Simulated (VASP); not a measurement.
# MgCd3 (Fm-3m) in VASP: notebook

MgCd3 is run at these levels: PBEsol; tasks: single point, relaxation of cell and atoms.

Program: VASP 6.6.1. These are calculated values, not measurements. Logs are shortened: lines on timing, memory, paths and dates and some standing lists are left out, and cuts for length are marked.

## 1. The cell of the first run

The structure is cubic, space group Fm-3m (No. 225). Conventional cell: a = 6.926 Å, b = 6.926 Å, c = 6.926 Å, α = 90.00°, β = 90.00°, γ = 90.00°. Mg (site symmetry m-3m) has 14 Cd at 3.00 to 3.46 Å within 3.9 Å. Cd (site symmetry m-3m) has 8 Cd at 3.00 Å and 6 Mg at 3.46 Å within 3.9 Å. Within 3.9 Å of Cd (site symmetry -43m) lie 4 Mg at 3.00 Å and 10 Cd at 3.00 to 3.46 Å.

## 2. Single point, PBEsol

Input file INCAR:

```
ALGO = Normal
EDIFF = 1E-6
ENCUT = 520
GGA = PS
ISIF = 2
ISMEAR = -1
LASPH = T
LCHARG = T
LELF = T
LREAL = F
LVHAR = T
LWAVE = F
NBANDS = 27
NELM = 60
PREC = Accurate
SIGMA = 0.02
```

Input file KPOINTS:

```
k-points
0
Gamma
  10 10 10
```

Input file POSCAR:

```
MgCd3
1.0
    0.0000000000      3.4628324153      3.4628324153
    3.4628324153      0.0000000000      3.4628324153
    3.4628324153      3.4628324153      0.0000000000
Mg Cd
1 3
Direct
    0.5000000000      0.5000000000      0.5000000000
    0.0000000000      0.0000000000      0.0000000000
    0.2500000000      0.2500000000      0.2500000000
    0.7500000000      0.7500000000      0.7500000000
```

Potentials or basis: VASP PAW PBE potentials, release 64 (Mg, Cd).

The run is started by

```console
$ cat potpaw_PBE.64/Mg/POTCAR potpaw_PBE.64/Cd/POTCAR > POTCAR
$ mpirun -np 1 vasp_std > vasp.out
```

OUTCAR:

```text
EDIFF = 1E-6
   ENCUT = 520
   GGA = PS
   ISIF = 2
   ISMEAR = -1
   LASPH = T
   LREAL = F
   NELM = 60
   PREC = Accurate

 ion  position               nearest neighbor table
   1  0.500  0.500  0.500-   3 3.00   4 3.00   3 3.00   3 3.00   3 3.00   4 3.00   4 3.00   4 3.00
                             2 3.46   2 3.46   2 3.46   2 3.46   2 3.46   2 3.46
   2  0.000  0.000  0.000-   3 3.00   4 3.00   4 3.00   4 3.00   4 3.00   3 3.00   3 3.00   3 3.00
                             1 3.46   1 3.46   1 3.46   1 3.46   1 3.46   1 3.46
   3  0.250  0.250  0.250-   1 3.00   2 3.00   2 3.00   2 3.00   2 3.00   1 3.00   1 3.00   1 3.00
                             4 3.46   4 3.46   4 3.46   4 3.46   4 3.46   4 3.46
   4  0.750  0.750  0.750-   1 3.00   2 3.00   1 3.00   1 3.00   1 3.00   2 3.00   2 3.00   2 3.00
                             3 3.46   3 3.46   3 3.46   3 3.46   3 3.46   3 3.46

  LATTYP: Found a face centered cubic cell.
 ALAT       =     6.9256648306

  Lattice vectors:

 A1 = (   0.0000000000,   3.4628324153,   3.4628324153)
 A2 = (   3.4628324153,   0.0000000000,   3.4628324153)
 A3 = (   3.4628324153,   3.4628324153,   0.0000000000)

Analysis of symmetry for initial positions (statically):
=====================================================================
 Subroutine PRICEL returns:
 Original cell was already a primitive cell.

 Routine SETGRP: Setting up the symmetry group for a
 face centered cubic supercell.

 Subroutine GETGRP returns: Found 48 space group operations
 (whereof 48 operations were pure point group operations)
 out of a pool of 48 trial point group operations.

The static configuration has the point symmetry O_h .

Analysis of symmetry for dynamics (positions and initial velocities):
=====================================================================
 Subroutine PRICEL returns:
 Original cell was already a primitive cell.

 Routine SETGRP: Setting up the symmetry group for a
 face centered cubic supercell.

 Subroutine GETGRP returns: Found 48 space group operations
 (whereof 48 operations were pure point group operations)
 out of a pool of 48 trial point group operations.

The dynamic configuration has the point symmetry O_h .

 Subroutine INISYM returns: Found 48 space group operations
 (whereof 48 operations are pure point group operations),
 and found     1 'primitive' translations

----------------------------------------------------------------------------------------

                                     Primitive cell

  volume of cell :      83.0471

  direct lattice vectors                    reciprocal lattice vectors
     0.000000000  3.462832415  3.462832415    -0.144390470  0.144390470  0.144390470
     3.462832415  0.000000000  3.462832415     0.144390470 -0.144390470  0.144390470
     3.462832415  3.462832415  0.000000000     0.144390470  0.144390470 -0.144390470

  length of vectors
     4.897184566  4.897184566  4.897184566     0.250091630  0.250091630  0.250091630

  position of ions in fractional coordinates (direct lattice)
     0.500000000  0.500000000  0.500000000
     0.000000000  0.000000000  0.000000000
     0.250000000  0.250000000  0.250000000
     0.750000000  0.750000000  0.750000000

  ion indices of the primitive-cell ions
   primitive index   ion index
                 1           1
                 2           2
                 3           3
                 4           4

----------------------------------------------------------------------------------------

 KPOINTS: k-points

Automatic generation of k-mesh.
 Grid dimensions read from file:
 generate k-points for:   10   10   10

 Generating k-lattice:

  Cartesian coordinates                     Fractional coordinates (reciprocal lattice)
    -0.014439047  0.014439047  0.014439047     0.100000000  0.000000000  0.000000000
     0.014439047 -0.014439047  0.014439047     0.000000000  0.100000000  0.000000000
     0.014439047  0.014439047 -0.014439047     0.000000000  0.000000000  0.100000000

  Length of vectors
     0.025009163  0.025009163  0.025009163

  Shift w.r.t. Gamma in fractional coordinates (k-lattice)
     0.000000000  0.000000000  0.000000000

 Subroutine IBZKPT returns following result:
 ===========================================

 Found     47 irreducible k-points:

 Following reciprocal coordinates:
            Coordinates               Weight
  0.000000  0.000000  0.000000      1.000000
  0.100000  0.000000  0.000000      8.000000
  0.200000  0.000000  0.000000      8.000000
  0.300000  0.000000  0.000000      8.000000
  0.400000  0.000000  0.000000      8.000000
  0.500000  0.000000  0.000000      4.000000
[... 16 lines left out ...]
  0.300000  0.300000  0.000000      6.000000
  0.400000  0.300000  0.000000     24.000000
 [... further k-points ...]
   k-points           NKPTS =     47   k-points in BZ     NKDIM =     47   number of bands    NBANDS=     27
   number of dos      NEDOS =    301   number of ions     NIONS =      4
   total plane-waves  NPLWV =  46656
   dimension x,y,z NGX =    36 NGY =   36 NGZ =   36
   dimension x,y,z NGXF=    72 NGYF=   72 NGZF=   72
   ions per type =               1   3
   NGX,Y,Z   is equivalent  to a cutoff of  12.22, 12.22, 12.22 a.u.
   NGXF,Y,Z  is equivalent  to a cutoff of  24.44, 24.44, 24.44 a.u.
 SYSTEM =  unknown system
   PREC   = accura    normal or accurate (medium, high low for compatibility)
   ISTART =      0    job   : 0-new  1-cont  2-samecut
   ICHARG =      2    charge: 1-file 2-atom 10-const
   ISPIN  =      1    spin polarized calculation?
   LNONCOLLINEAR =      F non collinear calculations
   LSORBIT =      F    spin-orbit coupling
   LASPH  =      T    aspherical Exc in radial PAW
   ENCUT  =  520.0 eV  38.22 Ry    6.18 a.u.   9.11  9.11  9.11*2*pi/ulx,y,z
   NELM   =     60;   NELMIN=  2; NELMDL= -5     # of ELM steps
   EDIFF  = 0.1E-05   stopping-criterion for ELM
   LREAL  =      F    real-space projection
   EDIFFG = 0.1E-04   stopping-criterion for IOM
   NSW    =      0    number of steps for IOM
   IBRION =     -1    ionic relax: 0-MD 1-quasi-New 2-CG
   NFREE  =      0    steps in history (QN), initial steepest desc. (CG)
   ISIF   =      2    stress and relaxation
   ISYM   =      2    0-nonsym 1-usesym 2-fastsym
   POTIM  = 0.5000    time-step for ionic-motion
   TEBEG  =    0.0;   TEEND  =   0.0 temperature during run
   PSTRESS=    0.0 pullay stress
   NELECT =      38.0000    total number of electrons
   NUPDOWN=      -1.0000    fix difference up-down
   EMIN   =  10.00;   EMAX   =-10.00  energy-range for DOS
   EFERMI =   0.00;   METHOD = LEGACY
   ISMEAR =    -1;   SIGMA  =   0.02  broadening in eV -4-tet -1-fermi 0-gaus
   EFERMI_NEDOS =   21; number of points for ismear=-14 and -15
   IALGO  =     38    algorithm
   IMIX   =      4    mixing-type and parameters
     AMIX     =   0.40;   BMIX     =  1.00
     AMIX_MAG =   1.60;   BMIX_MAG =  1.00
  volume/ion in A,a.u.               =      20.76       140.11
  Fermi-wavevector in a.u.,A,eV,Ry     =   1.261521  2.383929 21.652798  1.591436
  Thomas-Fermi vector in A             =   2.394976
   LORBIT       =      0    0 simple, 1 ext, 2 COOP (PROOUT), +10 PAW based schemes
   GGA     = PS    functional components
   LHFCALC =     F    Hartree Fock is set to
   AEXX    =    0.0000 exact exchange contribution
   IVDW    =     0    specifies the selected vdW correction
   LEPSILON=     F    determine dielectric tensor
   LRPA    =     F    only Hartree local field effects (RPA)
 non-spin polarized calculation
  energy-cutoff  :      520.00
  volume of cell :       83.05
 maximum number of plane-waves:      2252
   NGX = 19   NGY = 19   NGZ = 19

 number of electron      38.0000027 magnetization

 Free energy of the ion-electron system (eV)
  ---------------------------------------------------
  ext. energy  EPLUGINS =         0.00000000
  ---------------------------------------------------
  free energy    TOTEN  =        -5.43171000 eV

  energy without entropy =       -5.42995037  energy(sigma->0) =       -5.43083019

 E-fermi :   3.1988     XC(G=0): -10.7878

 val. band max:        3.1883768129   @ k =   0.2000   0.1000   0.0000
 cond. band min:       3.2061653406   @ k =   0.3000   0.1000   0.0000
 fundamental gap:      0.0177885276
 Fermi energy:         3.1987796915

 k-point     1 :       0.0000    0.0000    0.0000
  band No.  band energies     occupation
      1      -6.4642      2.00000
      2      -6.4642      2.00000
      3      -6.1596      2.00000
      4      -6.1596      2.00000
      5      -6.1596      2.00000
      6      -6.1537      2.00000
[... 19 lines left out ...]
     26       6.7492      0.00000
     27       6.7492      0.00000

 k-point     2 :       0.1000    0.0000    0.0000
  band No.  band energies     occupation
      1      -6.4453      2.00000
      2      -6.4453      2.00000
      3      -6.2597      2.00000
      4      -6.2130      2.00000
      5      -6.2130      2.00000
      6      -6.0933      2.00000
[... 19 lines left out ...]
     26       6.4344      0.00000
     27       7.2336      0.00000

 k-point     3 :       0.2000    0.0000    0.0000
  band No.  band energies     occupation
      1      -6.3911      2.00000
      2      -6.3911      2.00000
      3      -6.3218      2.00000
      4      -6.2598      2.00000
      5      -6.2598      2.00000
      6      -6.0265      2.00000
[... 19 lines left out ...]
     26       6.9582      0.00000
     27       9.3643      0.00000

 k-point     4 :       0.3000    0.0000    0.0000
  band No.  band energies     occupation
      1      -6.3343      2.00000
      2      -6.3245      2.00000
      3      -6.3245      2.00000
      4      -6.2800      2.00000
      5      -6.2800      2.00000
      6      -5.9637      2.00000
[... 19 lines left out ...]
     26       8.0401      0.00000
     27      11.6231      0.00000
[... 516 lines left out ...]
      4      -6.2784      2.00000
      5      -6.2642      2.00000
      6      -6.0215      2.00000
[... 19 lines left out ...]
     26      10.4971      0.00000
     27      11.2035      0.00000

 k-point    23 :       0.3000    0.3000    0.0000
  band No.  band energies     occupation
      1      -6.4368      2.00000
      2      -6.3447      2.00000
      3      -6.3447      2.00000
      4      -6.2712      2.00000
      5      -6.2503      2.00000
      6      -6.0767      2.00000
[... 19 lines left out ...]
     26      10.2201      0.00000
     27      10.2201      0.00000

 k-point    24 :       0.4000    0.3000    0.0000
  band No.  band energies     occupation
      1      -6.4450      2.00000
      2      -6.3506      2.00000
      3      -6.3416      2.00000
      4      -6.2993      2.00000
      5      -6.2033      2.00000
      6      -6.0017      2.00000
[... 19 lines left out ...]
     26      10.9058      0.00000
     27      11.6312      0.00000

 [... further k-points ...]

------------------------ aborting loop because EDIFF is reached ----------------------------------------

  FORCE on cell =-STRESS in cart. coord.  units (eV):
  Direction    XX          YY          ZZ          XY          YZ          ZX
  --------------------------------------------------------------------------------------
  -------------------------------------------------------------------------------------
  Total        0.0793830      0.0793830      0.0793830     -0.0000000      0.0000000     -0.0000000
  in kB        1.5314882      1.5314882      1.5314882     -0.0000000      0.0000000     -0.0000000
  external PRESSURE =       1.5314882 kB  Pullay stress =       0.0000000 kB

 VOLUME and BASIS-vectors are now :
 -----------------------------------------------------------------------------
  energy-cutoff  :      520.00
  volume of cell :       83.05
      direct lattice vectors                 reciprocal lattice vectors
     0.000000000  3.462832415  3.462832415    -0.144390470  0.144390470  0.144390470
     3.462832415  0.000000000  3.462832415     0.144390470 -0.144390470  0.144390470
     3.462832415  3.462832415  0.000000000     0.144390470  0.144390470 -0.144390470

 POSITION                                       TOTAL-FORCE (eV/Angst)
 -----------------------------------------------------------------------------------
      3.46283      3.46283      3.46283        -0.000000      0.000000      0.000000
      0.00000      0.00000      0.00000         0.000000      0.000000      0.000000
      1.73142      1.73142      1.73142         0.000000      0.000000     -0.000000
      5.19425      5.19425      5.19425        -0.000000     -0.000000      0.000000
 -----------------------------------------------------------------------------------
    total drift:                                0.000000      0.000000      0.000000

  FREE ENERGIE OF THE ION-ELECTRON SYSTEM (eV)
  ---------------------------------------------------
  free  energy   TOTEN  =        -5.4317100028 eV

  energy  without entropy=       -5.4299503742  energy(sigma->0) =       -5.43083019
```

Run time: 31 s. Hardware: 1 thread of Intel Xeon Platinum 8559C (Emerald Rapids), shared host; peak memory 0.25 GiB.

What came out:

- Free energy: -5.4317 eV
- Pressure: 0.2 GPa
- Band gap on the k mesh: zero (bands 19 and 20 overlap by 3.25 eV)

Levels at points of the mesh, in eV from the Fermi level:
```tsv
k point	band 17	band 18	band 19	band 20	band 21	band 22
(0.00, 0.00, 0.00)	1.24	1.44	1.44	1.44	2.10	2.40
(0.50, 0.00, 0.00)	-6.04	0.51	0.51	0.97	1.26	1.26
(0.50, 0.50, 0.00)	-5.18	-2.26	-2.26	-1.49	-0.15	7.02
```

Caveat: the PAW data sets were made with another functional, which shifts forces and pressure a little.

## 3. Relaxation of cell and atoms, PBEsol

This run uses another cell than the first one, of 22.19 Å³/atom.

Input file INCAR:

```
  PREC = Accurate
  ENCUT = 600
  EDIFF = 1E-6
  ISMEAR = -1
  SIGMA = 0.02
  LREAL = False
  LASPH = True
  NELM = 100
  ALGO = Normal
  ISIF = 3
  LWAVE = False
  LCHARG = False
  GGA = PS
  IBRION = 2
  NSW = 80
  EDIFFG = -0.02
```

Input file KPOINTS:

```
Automatic mesh
0
Gamma
  10 10 10
```

Input file POSCAR:

```
MgCd3
1.0
    0.0000000000      3.5403250000      3.5403250000
    3.5403250000      0.0000000000      3.5403250000
    3.5403250000      3.5403250000      0.0000000000
Mg Cd
1 3
Direct
    0.5000000000      0.5000000000      0.5000000000
    0.0000000000      0.0000000000      0.0000000000
    0.2500000000      0.2500000000      0.2500000000
    0.7500000000      0.7500000000      0.7500000000
```

Potentials or basis: VASP PAW PBE potentials, release 64 (Mg, Cd).

The run is started by

```console
$ cat potpaw_PBE.64/Mg/POTCAR potpaw_PBE.64/Cd/POTCAR > POTCAR
$ mpirun -np 1 vasp_std > vasp.out
```

It took 90 s on 1 thread of Intel Xeon Platinum 8559C (Emerald Rapids), shared host; peak memory 0.32 GiB.

Results (log left out):

| Property | Result |
| --- | --- |
| Free energy | -5.4348 eV |
| Relaxed volume | 20.79 Å³/atom |
| Relaxed cell | a = 4.900 Å, b = 4.900 Å, c = 4.900 Å, α = 60.00°, β = 60.00°, γ = 60.00° |
| Space group after relaxing (to 0.1 Å) | Fm-3m (No. 225) |
| Energy gained by relaxing | 13.5 meV/atom |
| Ionic steps | 3 |
| Pressure after relaxing | 0.0 GPa |
| Band gap on the k mesh | zero (bands 19 and 20 overlap by 3.25 eV) |

Step by step:
```tsv
step	energy change (eV)	largest force (eV/Å)	pressure (GPa)	volume (Å³)
1	0.0000	0.0000	-2.84	88.75
2	-0.0531	0.0000	-0.39	83.79
3	-0.0539	0.0000	-0.03	83.18
```

Final structure:
```
CELL_PARAMETERS angstrom
0.00000 3.46464 3.46464
3.46464 0.00000 3.46464
3.46464 3.46464 0.00000
ATOMIC_POSITIONS crystal
Mg 0.50000 0.50000 0.50000
Cd 0.00000 0.00000 0.00000
Cd 0.25000 0.25000 0.25000
Cd 0.75000 0.75000 0.75000
```

Levels at points of the mesh, in eV from the Fermi level:
```csv
k point,band 17,band 18,band 19,band 20,band 21,band 22
"(0.00, 0.00, 0.00)",1.24,1.44,1.44,1.44,2.10,2.40
"(0.50, 0.00, 0.00)",-6.03,0.51,0.51,0.97,1.26,1.26
"(0.50, 0.50, 0.00)",-5.17,-2.26,-2.26,-1.49,-0.16,7.02
```

Caveat: the PAW data sets were made with another functional, which shifts forces and pressure a little.
